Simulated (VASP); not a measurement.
# AlAg: equation of state with PBE

Crystal: AlAg.

```xyz
2
Lattice="2.9264 0.0000 0.0000 -1.4632 2.5343 0.0000 0.0000 0.0000 4.4276" Properties=species:S:1:pos:R:3 pbc="T T T"
Ag    1.4632    0.8448    0.0000
Al    0.0000    0.0000    2.2138
```

The cell comes from a database or a generator and needn't be the stable form of this composition.

| Property | Result |
| --- | --- |
| Program | VASP 6.6.1 |
| Task | equation of state |
| Functional | PBE |
| Potentials or basis | VASP PAW PBE potentials, release 64 (Ag, Al) |
| Cutoff | 520 eV |
| k mesh | 10 × 10 × 6 |
| Occupations | fermi-dirac, width 0.05 eV |
| Spin | no spin polarisation |

```yaml
Equilibrium_volume: 16.89 Å³/atom
Bulk_modulus_at_fixed_shape_and_positions: 93 GPa
Pressure_derivative_of_the_bulk_modulus: 5.1
```

Energy against volume, from the lowest point:
```tsv
volume (Å³/atom)	energy (meV/atom)
15.433	43.43
15.762	24.81
16.090	11.77
16.418	3.67
16.747	0.00
17.075	0.23
17.404	3.94
```

All runs of the series together: 71 s on 1 thread of AMD EPYC 9R45 96-Core Processor (Zen 5), on a shared host.

Caveat: the cell was scaled at fixed shape and fractional positions, which overstates the stiffness of a crystal with free parameters, most of all of layers and chains.
